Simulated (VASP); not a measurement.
# Sb: convergence, energy and pressure at two fixed cells

Sb, R-3m (no. 166), 2 atoms in the cell. SCAN; PAW potentials Sb (PBE set). VASP 6.6.1.

Wanted: energy difference within 1 meV/atom; pressure within 0.1 GPa; forces within 0.005 eV/Å; gap on the mesh within 0.01 eV.

Second cell: the displaced cell, volume scaled by 1.03.

The series start from ENCUT (eV): 520; k mesh: 6 x 6 x 6; PREC and ADDGRID: Accurate; LASPH: yes; LMAXTAU: 6; EDIFF (eV): 1e-7; ALGO and mixing: Normal; LREAL: no; GGA_COMPAT: no. Each series keeps the choices made before it, and each single choice may use up half of a tolerance. Times cover all steps of a run.

## ENCUT (eV)

| ENCUT (eV) | Energy difference (meV/atom) | Pressure (GPa) | Forces, largest deviation (eV/Å) | Gap on the mesh (eV) | Time (s) |
|---|---|---|---|---|---|
| 300 | 3.9 | 0.11 | 0.0002 | 0.000 | 79 |
| 350 | 3.9 | 0.11 | 0.0008 | 0.000 | 94 |
| 400 | 3.9 | 0.10 | 0.0020 | 0.000 | 114 |
| 450 | 3.9 | 0.13 | 0.0008 | 0.000 | 74 |
| 520 | 3.9 | 0.11 | 0.0018 | 0.000 | 125 |
| 600 | 3.9 | 0.12 | 0.0013 | 0.000 | 121 |
| 700 | 3.9 | 0.12 | 0.0010 | 0.000 | 172 |
| 800 | 3.9 | 0.12 | 0.0003 | 0.000 | 228 |
| 900 (reference) | 4.0 | 0.11 | 0.0000 | 0.000 | 306 |

Chosen: 300, the loosest value from which every tighter one stays within half of the tolerance.

## k mesh

| k mesh | Energy difference (meV/atom) | Pressure (GPa) | Forces, largest deviation (eV/Å) | Gap on the mesh (eV) | Time (s) |
|---|---|---|---|---|---|
| 4 x 4 x 4 | 4.2 | 0.10 | 0.1965 | 0.134 | 66 |
| 6 x 6 x 6 | 3.9 | 0.11 | 0.1053 | 0.000 | 79 |
| 10 x 10 x 10 (reference) | 3.7 | 0.19 | 0.0000 | 0.000 | 233 |

Chosen: 10 x 10 x 10; the next looser run is off by more than half of the tolerance, so convergence isn't shown beyond this value.

## PREC and ADDGRID

| PREC and ADDGRID | Energy difference (meV/atom) | Pressure (GPa) | Forces, largest deviation (eV/Å) | Gap on the mesh (eV) | Time (s) |
|---|---|---|---|---|---|
| Low | 4.0 | 0.16 | 0.0059 | 0.000 | 100 |
| Normal | 3.7 | 0.19 | 0.0000 | 0.000 | 93 |
| Accurate | 3.7 | 0.19 | 0.0000 | 0.000 | 233 |
| Accurate, ADDGRID (reference) | 3.7 | 0.19 | 0.0000 | 0.000 | 228 |

Chosen: Normal.

## LASPH

| LASPH | Energy difference (meV/atom) | Pressure (GPa) | Forces, largest deviation (eV/Å) | Gap on the mesh (eV) | Time (s) |
|---|---|---|---|---|---|
| no | 3.6 | 0.22 | 0.0007 | 0.000 | 58 |
| yes (reference) | 3.7 | 0.19 | 0.0000 | 0.000 | 93 |

Chosen: no.

## LMAXTAU

| LMAXTAU | Energy difference (meV/atom) | Pressure (GPa) | Forces, largest deviation (eV/Å) | Gap on the mesh (eV) | Time (s) |
|---|---|---|---|---|---|
| 0 | 3.6 | 0.22 | 0.0000 | 0.000 | 58 |
| 2 | 3.6 | 0.22 | 0.0000 | 0.000 | 53 |
| 4 | 3.6 | 0.22 | 0.0000 | 0.000 | 54 |
| 6 | 3.6 | 0.22 | 0.0000 | 0.000 | 58 |
| 8 (reference) | 3.6 | 0.22 | 0.0000 | 0.000 | 76 |

Chosen: 0.

## EDIFF (eV)

| EDIFF (eV) | Energy difference (meV/atom) | Pressure (GPa) | Forces, largest deviation (eV/Å) | Gap on the mesh (eV) | Time (s) |
|---|---|---|---|---|---|
| 0.0001 | 3.6 | 0.30 | 0.0001 | 0.000 | 54 |
| 1e-5 | 3.6 | 0.19 | 0.0007 | 0.000 | 64 |
| 1e-6 | 3.6 | 0.22 | 0.0000 | 0.000 | 51 |
| 1e-7 | 3.6 | 0.22 | 0.0001 | 0.000 | 58 |
| 1e-8 (reference) | 3.6 | 0.22 | 0.0000 | 0.000 | 67 |

Chosen: 1e-5.

## ALGO and mixing

| ALGO and mixing | Energy difference (meV/atom) | Pressure (GPa) | Forces, largest deviation (eV/Å) | Gap on the mesh (eV) | Time (s) |
|---|---|---|---|---|---|
| Normal | 3.6 | 0.19 | 0.0000 | 0.000 | 64 |
| Fast | 3.6 | 0.18 | 0.0051 | 0.000 | 60 |
| All | 3.6 | 0.21 | 0.0005 | 0.000 | 35 |
| Damped, TIME 0.4 | 3.6 | 0.21 | 0.0017 | 0.000 | 39 |
| Normal, LMIXTAU off | 3.6 | 0.22 | 0.0009 | 0.000 | 30 |

Chosen: Normal, LMIXTAU off, the fastest of those that stay within half of the tolerance.

All of these runs have EDIFF = 1e-5, as chosen above.

## LREAL

| LREAL | Energy difference (meV/atom) | Pressure (GPa) | Forces, largest deviation (eV/Å) | Gap on the mesh (eV) | Time (s) |
|---|---|---|---|---|---|
| no | 3.6 | 0.22 | 0.0000 | 0.000 | 30 |
| Auto | 3.7 | 0.17 | 0.0105 | 0.000 | 41 |

Chosen: no; no other choice that stays within half of the tolerance saves 30 % of the time.

## GGA_COMPAT

| GGA_COMPAT | Energy difference (meV/atom) | Pressure (GPa) | Forces, largest deviation (eV/Å) | Gap on the mesh (eV) | Time (s) |
|---|---|---|---|---|---|
| no | 3.6 | 0.22 | 0.0000 | 0.000 | 30 |
| yes | 3.6 | 0.22 | 0.0001 | 0.000 | 45 |

Chosen: no.

## All choices together

| Input | Energy difference (meV/atom) | Pressure (GPa) | Forces, largest deviation (eV/Å) | Gap on the mesh (eV) | Time (s) |
|---|---|---|---|---|---|
| program defaults, coarse mesh (naive) | -2.5 | 1.05 | 0.2713 | 1.213 | 2.9 |
| chosen settings | 3.6 | 0.22 | 0.0007 | 0.000 | 30 |
| reference settings throughout | 3.8 | 0.20 | 0.0000 | 0.000 | 849 |

The chosen settings stay within the tolerance of the reference run, but the reference itself isn't shown to be converged in: k mesh.

Values of the reference run: Forces: 0, 0, -0.03996, 0, 0, 0.03996 eV/Å.

## The input

INCAR:
```
  PREC = Normal
  ENCUT = 300
  EDIFF = 1E-5
  ISMEAR = 0
  SIGMA = 0.02
  LREAL = False
  LASPH = False
  GGA_COMPAT = False
  ALGO = Normal
  NELM = 150
  ISIF = 2
  LWAVE = False
  LCHARG = False
  METAGGA = SCAN
  LMIXTAU = False
  NBANDS = 12
  KPAR = 4
  LMAXTAU = 0
```

KPOINTS:
```
Automatic mesh
0
Gamma
  10 10 10
  0 0 0
```

POSCAR.step1:
```
Sb
1.0
    2.1755301001      1.2560428889      3.7952103408
   -2.1755301001      1.2560428889      3.7952103408
    0.0000000000     -2.5120857778      3.7952103408
Sb
2
Direct
    0.7665100000      0.7665100000      0.7665100000
    0.2379249800      0.2379249800      0.2379249800
```

POSCAR.step2:
```
Sb
1.0
    2.1542000000      1.2437279499      3.7580000000
   -2.1542000000      1.2437279499      3.7580000000
    0.0000000000     -2.4874558998      3.7580000000
Sb
2
Direct
    0.7665100000      0.7665100000      0.7665100000
    0.2379249800      0.2379249800      0.2379249800
```

Commands (each step's output is kept before the next begins):
```
cat potpaw_PBE.64/Sb/POTCAR > POTCAR
cp POSCAR.step1 POSCAR
mpirun -np 4 vasp_std > vasp.out
rm WAVECAR CHG
cp POSCAR.step2 POSCAR
mpirun -np 4 vasp_std > vasp.out
```

Limits: One atom is displaced by 0.05 Å on purpose; pressure, forces and gap belong to that cell (POSCAR.step2), and the energy difference is that of POSCAR.step1 less this one; LMAXTAU acts only with LASPH = .TRUE., so its series here tests nothing.

The chosen input took VASP 6.6.1 30 s on 4 cores (Intel Xeon Platinum 8259CL @ 2.50GHz (Skylake/Cascade Lake)), a shared host.

## An input that fails: cutoff far too low

It runs to its end, but against the unchanged starting input it is off by 1.1 meV/atom in the energy difference, 0.09 GPa in the pressure, 0.0101 eV/Å in the forces, 0.000 eV in the gap on the mesh.

Changes against the starting input:
```
(all steps)
- ENCUT = 520
+ ENCUT = 150
```
